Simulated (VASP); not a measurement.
# Li2Pd (P2/m) in VASP: notebook

Li2Pd is run at these levels: r2SCAN; tasks: single point.

Everything below comes from runs of VASP 6.6.1. Logs are shortened: lines on timing, memory, paths and dates and some standing lists are left out, and cuts for length are marked.

### 1 The cell of the first run

It takes space group P2/m (No. 10, monoclinic). Conventional cell: a = 4.210 Å, b = 2.724 Å, c = 4.222 Å, α = 90.00°, β = 119.71°, γ = 90.00°. Li (site symmetry m) has 5 Li at 2.43 to 2.72 Å and 6 Pd at 2.79 to 2.80 Å within 3.2 Å. Within 3.6 Å of Pd (site symmetry 2/m) lie 2 Pd at 2.72 Å and 12 Li at 2.79 to 2.80 Å.

### 2 Single point, r2SCAN

Input file POSCAR:

```
Li2Pd
1.0
    4.2220000000     -0.0140733333      0.0000000000
   -2.1231878633      3.6633956667      0.0000000000
    0.0000000000      0.0000000000      2.7240000000
Li Pd
2 1
Direct
    0.3333333333      0.6666666667      0.5000000000
    0.6666666667      0.3333333333      0.5000000000
    0.0000000000      0.0000000000      0.0000000000
```

Input file INCAR.step1:

```
SYSTEM = Li2Pd
PREC     = Accurate       ! precision mode
ENCUT    = 520            ! plane-wave cutoff, eV
ISMEAR   = -1             ! smearing method
SIGMA    = 0.15           ! smearing width, eV
LREAL    = .False.        ! projectors in reciprocal space
LASPH    = .True.         ! aspherical terms in the spheres
NELM     = 60             ! most SCF steps
NBANDS   = 15             ! bands
GGA      = PE             ! functional
ALGO     = Normal         ! electronic algorithm
EDIFF    = 1E-4           ! SCF threshold, eV
LWAVE    = .True.         ! write WAVECAR
LCHARG   = .False.        ! write CHGCAR
```

Input file INCAR.step2:

```
SYSTEM = Li2Pd
PREC     = Accurate       ! precision mode
ENCUT    = 520            ! plane-wave cutoff, eV
EDIFF    = 1E-7           ! SCF threshold, eV
ISMEAR   = -1             ! smearing method
SIGMA    = 0.15           ! smearing width, eV
LREAL    = .False.        ! projectors in reciprocal space
LASPH    = .True.         ! aspherical terms in the spheres
NELM     = 60             ! most SCF steps
ALGO     = Normal         ! electronic algorithm
ISIF     = 2              ! what is computed and relaxed
LWAVE    = .False.        ! write WAVECAR
LCHARG   = .True.         ! write CHGCAR
METAGGA  = R2SCAN         ! meta-GGA
LMIXTAU  = .True.       
LELF     = .True.         ! ELF
LVHAR    = .True.       
NBANDS   = 15             ! bands
ISTART   = 1
```

Input file KPOINTS:

```
Automatic mesh
0
Gamma
  10 10 13
  0 0 0
```

Potentials or basis: VASP PAW PBE potentials, release 64 (Li_sv, Pd).

Run with:

```sh
$ cat potpaw_PBE.64/Li_sv/POTCAR potpaw_PBE.64/Pd/POTCAR > POTCAR
$ cp INCAR.step1 INCAR
$ mpirun -np 1 vasp_std > vasp.out
$ cp INCAR.step2 INCAR
$ mpirun -np 1 vasp_std > vasp.out
```

OUTCAR:

```text
SYSTEM = Li2Pd
   PREC = Accurate
   ENCUT = 520
   EDIFF = 1E-7
   ISMEAR = -1
   LREAL = .False.
   LASPH = .True.
   NELM = 60
   ISIF = 2
   METAGGA = R2SCAN
   ISTART = 1

 ion  position               nearest neighbor table
   1  0.333  0.667  0.500-   2 2.43   2 2.44   2 2.44   3 2.79   3 2.79   3 2.79   3 2.79   3 2.80
                             3 2.80
   2  0.667  0.333  0.500-   1 2.43   1 2.44   1 2.44   3 2.79   3 2.79   3 2.79   3 2.79   3 2.80
                             3 2.80
   3  0.000  0.000  0.000-   2 2.79   2 2.79   1 2.79   1 2.79   2 2.79   2 2.79   1 2.79   1 2.79
                             1 2.80   2 2.80   1 2.80   2 2.80

  LATTYP: Found a simple monoclinic cell.
 ALAT       =     4.2098177963
 B/A-ratio  =     0.6470588828
 C/A-ratio  =     1.0028993319
 COS(beta)  =    -0.4956594887

  Lattice vectors:

 A1 = (   2.0988121367,   3.6493223334,   0.0000000000)
 A2 = (   0.0000000000,   0.0000000000,  -2.7240000000)
 A3 = (  -4.2220000000,   0.0140733333,   0.0000000000)

Analysis of symmetry for initial positions (statically):
=====================================================================
 Subroutine PRICEL returns:
 Original cell was already a primitive cell.

 Routine SETGRP: Setting up the symmetry group for a
 simple monoclinic supercell.

 Subroutine GETGRP returns: Found  4 space group operations
 (whereof  4 operations were pure point group operations)
 out of a pool of  4 trial point group operations.

The static configuration has the point symmetry C_2h.

Analysis of symmetry for dynamics (positions and initial velocities):
=====================================================================
 Subroutine PRICEL returns:
 Original cell was already a primitive cell.

 Routine SETGRP: Setting up the symmetry group for a
 simple monoclinic supercell.

 Subroutine GETGRP returns: Found  4 space group operations
 (whereof  4 operations were pure point group operations)
 out of a pool of  4 trial point group operations.

The dynamic configuration has the point symmetry C_2h.

 Subroutine INISYM returns: Found  4 space group operations
 (whereof  4 operations are pure point group operations),
 and found     1 'primitive' translations

----------------------------------------------------------------------------------------

                                     Primitive cell

  volume of cell :      42.0503

  direct lattice vectors                    reciprocal lattice vectors
     4.222000000 -0.014073333  0.000000000     0.237313035  0.137539103  0.000000000
    -2.123187863  3.663395667  0.000000000     0.000911664  0.273499159  0.000000000
     0.000000000  0.000000000  2.724000000     0.000000000  0.000000000  0.367107195

  length of vectors
     4.222023455  4.234193490  2.724000000     0.274289047  0.273500678  0.367107195

  position of ions in fractional coordinates (direct lattice)
     0.333333333  0.666666667  0.500000000
     0.666666667  0.333333333  0.500000000
     0.000000000  0.000000000  0.000000000

  ion indices of the primitive-cell ions
   primitive index   ion index
                 1           1
                 2           2
                 3           3

----------------------------------------------------------------------------------------

 KPOINTS: Automatic mesh

Automatic generation of k-mesh.
 Grid dimensions read from file:
 generate k-points for:   10   10   13

 Generating k-lattice:

  Cartesian coordinates                     Fractional coordinates (reciprocal lattice)
     0.023731303  0.013753910  0.000000000     0.100000000  0.000000000  0.000000000
     0.000091166  0.027349916  0.000000000     0.000000000  0.100000000  0.000000000
     0.000000000  0.000000000  0.028239015     0.000000000  0.000000000  0.076923077

  Length of vectors
     0.027428905  0.027350068  0.028239015

  Shift w.r.t. Gamma in fractional coordinates (k-lattice)
     0.000000000  0.000000000  0.000000000

 Subroutine IBZKPT returns following result:
 ===========================================

 Found    364 irreducible k-points:

 Following reciprocal coordinates:
            Coordinates               Weight
  0.000000  0.000000  0.000000      1.000000
  0.100000 -0.000000  0.000000      2.000000
  0.200000 -0.000000  0.000000      2.000000
  0.300000 -0.000000  0.000000      2.000000
  0.400000 -0.000000  0.000000      2.000000
  0.500000 -0.000000  0.000000      1.000000
[... 16 lines left out ...]
 -0.400000  0.200000  0.000000      2.000000
 -0.300000  0.200000  0.000000      2.000000
 [... further k-points ...]
   k-points           NKPTS =    364   k-points in BZ     NKDIM =    364   number of bands    NBANDS=     15
   number of dos      NEDOS =    301   number of ions     NIONS =      3
   total plane-waves  NPLWV =  20480
   dimension x,y,z NGX =    32 NGY =   32 NGZ =   20
   dimension x,y,z NGXF=    64 NGYF=   64 NGZF=   40
   ions per type =               2   1
   NGX,Y,Z   is equivalent  to a cutoff of  12.60, 12.56, 12.21 a.u.
   NGXF,Y,Z  is equivalent  to a cutoff of  25.20, 25.13, 24.41 a.u.
 SYSTEM =  Li2Pd
   PREC   = accura    normal or accurate (medium, high low for compatibility)
   ISTART =      1    job   : 0-new  1-cont  2-samecut
   ICHARG =      0    charge: 1-file 2-atom 10-const
   ISPIN  =      1    spin polarized calculation?
   LNONCOLLINEAR =      F non collinear calculations
   LSORBIT =      F    spin-orbit coupling
   LASPH  =      T    aspherical Exc in radial PAW
   ENCUT  =  520.0 eV  38.22 Ry    6.18 a.u.   7.85  7.87  5.06*2*pi/ulx,y,z
   NELM   =     60;   NELMIN=  2; NELMDL=  0     # of ELM steps
   EDIFF  = 0.1E-06   stopping-criterion for ELM
   LREAL  =      F    real-space projection
   EDIFFG = 0.1E-05   stopping-criterion for IOM
   NSW    =      0    number of steps for IOM
   IBRION =     -1    ionic relax: 0-MD 1-quasi-New 2-CG
   NFREE  =      0    steps in history (QN), initial steepest desc. (CG)
   ISIF   =      2    stress and relaxation
   ISYM   =      2    0-nonsym 1-usesym 2-fastsym
   POTIM  = 0.5000    time-step for ionic-motion
   TEBEG  =    0.0;   TEEND  =   0.0 temperature during run
   PSTRESS=    0.0 pullay stress
   NELECT =      16.0000    total number of electrons
   NUPDOWN=      -1.0000    fix difference up-down
   EMIN   =  10.00;   EMAX   =-10.00  energy-range for DOS
   EFERMI =   0.00;   METHOD = LEGACY
   ISMEAR =    -1;   SIGMA  =   0.15  broadening in eV -4-tet -1-fermi 0-gaus
   EFERMI_NEDOS =   21; number of points for ismear=-14 and -15
   IALGO  =     38    algorithm
   IMIX   =      4    mixing-type and parameters
     AMIX     =   0.40;   BMIX     =  1.00
     AMIX_MAG =   1.60;   BMIX_MAG =  1.00
  volume/ion in A,a.u.               =      14.02        94.59
  Fermi-wavevector in a.u.,A,eV,Ry     =   1.186292  2.241767 19.147335  1.407289
  Thomas-Fermi vector in A             =   2.322468
   LORBIT       =      0    0 simple, 1 ext, 2 COOP (PROOUT), +10 PAW based schemes
   METAGGA = R2SCAN    functional components
   LHFCALC =     F    Hartree Fock is set to
   AEXX    =    0.0000 exact exchange contribution
   IVDW    =     0    specifies the selected vdW correction
   LEPSILON=     F    determine dielectric tensor
   LRPA    =     F    only Hartree local field effects (RPA)
 non-spin polarized calculation
  energy-cutoff  :      520.00
  volume of cell :       42.05
 maximum number of plane-waves:      1150
   NGX = 15   NGY = 15   NGZ = 11

 number of electron      15.9999996 magnetization

 Free energy of the ion-electron system (eV)
  ---------------------------------------------------
  ext. energy  EPLUGINS =         0.00000000
  ---------------------------------------------------
  free energy    TOTEN  =       -28.81604398 eV

  energy without entropy =      -28.76602779  energy(sigma->0) =      -28.79103589

 E-fermi :   4.4869     XC(G=0): -10.5343

 val. band max:        4.3809921805   @ k =   0.4000   0.1000   0.3846
 cond. band min:       4.5030418450   @ k =   0.5000   0.5000   0.3846
 fundamental gap:      0.1220496645
 Fermi energy:         4.4869469998

 k-point     1 :       0.0000    0.0000    0.0000
  band No.  band energies     occupation
      1     -43.0679      2.00000
      2     -42.9743      2.00000
      3      -0.9344      2.00000
      4       0.7046      2.00000
      5       1.3917      2.00000
      6       1.4079      2.00000
      7       3.3269      1.99912
      8       3.3282      1.99912
      9       8.8065      0.00000
     10       8.8759      0.00000
     11      10.5135      0.00000
     12      10.5344      0.00000
     13      14.3747      0.00000
     14      15.4933      0.00000
     15      16.7955      0.00000

 k-point     2 :       0.1000   -0.0000    0.0000
  band No.  band energies     occupation
      1     -43.0658      2.00000
      2     -42.9764      2.00000
      3      -0.8530      2.00000
      4       0.7243      2.00000
      5       1.4031      2.00000
      6       1.4509      2.00000
      7       3.3182      1.99917
      8       3.3263      1.99913
      9       7.9436      0.00000
     10       8.1362      0.00000
     11      11.1339      0.00000
     12      11.3399      0.00000
     13      14.6241      0.00000
     14      15.9053      0.00000
     15      16.9488      0.00000
[... 365 lines left out ...]
      3      -0.2118      2.00000
      4       1.0440      2.00000
      5       1.4120      2.00000
      6       2.0778      2.00000
      7       3.2645      1.99942
      8       3.3045      1.99925
      9       4.5584      0.76615
     10       5.6791      0.00071
     11      12.8560      0.00000
     12      13.8449      0.00000
     13      17.5932      0.00000
     14      18.5139      0.00000
     15      19.2253      0.00000

 k-point    24 :      -0.3000    0.2000    0.0000
  band No.  band energies     occupation
      1     -43.0545      2.00000
      2     -42.9874      2.00000
      3      -0.4490      2.00000
      4       0.8699      2.00000
      5       1.4068      2.00000
      6       1.7955      2.00000
      7       3.2808      1.99936
      8       3.3152      1.99919
      9       5.5463      0.00171
     10       6.5022      0.00000
     11      12.2380      0.00000
     12      13.3461      0.00000
     13      16.1552      0.00000
     14      17.8244      0.00000
     15      18.0852      0.00000

 [... further k-points ...]

------------------------ aborting loop because EDIFF is reached ----------------------------------------

  FORCE on cell =-STRESS in cart. coord.  units (eV):
  Direction    XX          YY          ZZ          XY          YZ          ZX
  --------------------------------------------------------------------------------------
  -------------------------------------------------------------------------------------
  Total       -0.1677293     -0.1640113     -0.6903495      0.0340048      0.0000000      0.0000000
  in kB       -6.3907264     -6.2490652    -26.3033008      1.2956317      0.0000000      0.0000000
  external PRESSURE =     -12.9810308 kB  Pullay stress =       0.0000000 kB

 VOLUME and BASIS-vectors are now :
 -----------------------------------------------------------------------------
  energy-cutoff  :      520.00
  volume of cell :       42.05
      direct lattice vectors                 reciprocal lattice vectors
     4.222000000 -0.014073333  0.000000000     0.237313035  0.137539103  0.000000000
    -2.123187863  3.663395667  0.000000000     0.000911664  0.273499159  0.000000000
     0.000000000  0.000000000  2.724000000     0.000000000  0.000000000  0.367107195

 POSITION                                       TOTAL-FORCE (eV/Angst)
 -----------------------------------------------------------------------------------
     -0.00813      2.43757      1.36200         0.000928     -0.002069      0.000000
      2.10694      1.21175      1.36200        -0.000928      0.002069      0.000000
      0.00000      0.00000      0.00000         0.000000      0.000000      0.000000
 -----------------------------------------------------------------------------------
    total drift:                                0.000000     -0.000000     -0.000000

  FREE ENERGIE OF THE ION-ELECTRON SYSTEM (eV)
  ---------------------------------------------------
  free  energy   TOTEN  =       -28.8160439810 eV

  energy  without entropy=      -28.7660277904  energy(sigma->0) =      -28.79103589
```

Wall time 15 min (1 thread of Intel Xeon 8259CL, shared host); peak memory 0.34 GiB.

Results:

| Item | Value |
| --- | --- |
| Free energy | -28.8160 eV |
| Band gap on the k mesh | zero (bands 8 and 9 overlap by 2.47 eV) |

Forces in eV/Å, atoms in the order of the input:
```
Li   0.001 -0.002  0.000
Li  -0.001  0.002  0.000
Pd   0.000  0.000  0.000
```

Levels at points of the mesh, in eV from the Fermi level:
| k point | band 5 | band 6 | band 7 | band 8 | band 9 | band 10 | band 11 | band 12 |
| --- | --- | --- | --- | --- | --- | --- | --- | --- |
| (0.00, 0.00, 0.00) | -3.10 | -3.08 | -1.16 | -1.16 | 4.32 | 4.39 | 6.03 | 6.05 |
| (0.50, 0.00, 0.00) | -2.29 | -1.89 | -1.74 | -1.25 | -1.18 | 0.89 | 7.49 | 13.13 |
| (0.00, 0.50, 0.00) | -2.29 | -1.90 | -1.75 | -1.25 | -1.18 | 0.94 | 7.54 | 13.10 |
| (0.50, 0.50, 0.00) | -2.30 | -1.90 | -1.77 | -1.25 | -1.18 | 0.98 | 7.60 | 13.09 |

Caveat: the cutoff is under 1.25 times the usual one of these potentials, so pressure, stress and relaxed cells hold a basis-set (Pulay) error; the PAW data sets were made with another functional, which shifts forces and pressure a little.

(Part 1 of 2 ends here.)

The gap in the log of VASP goes by the Fermi energy; the results here count the filled bands.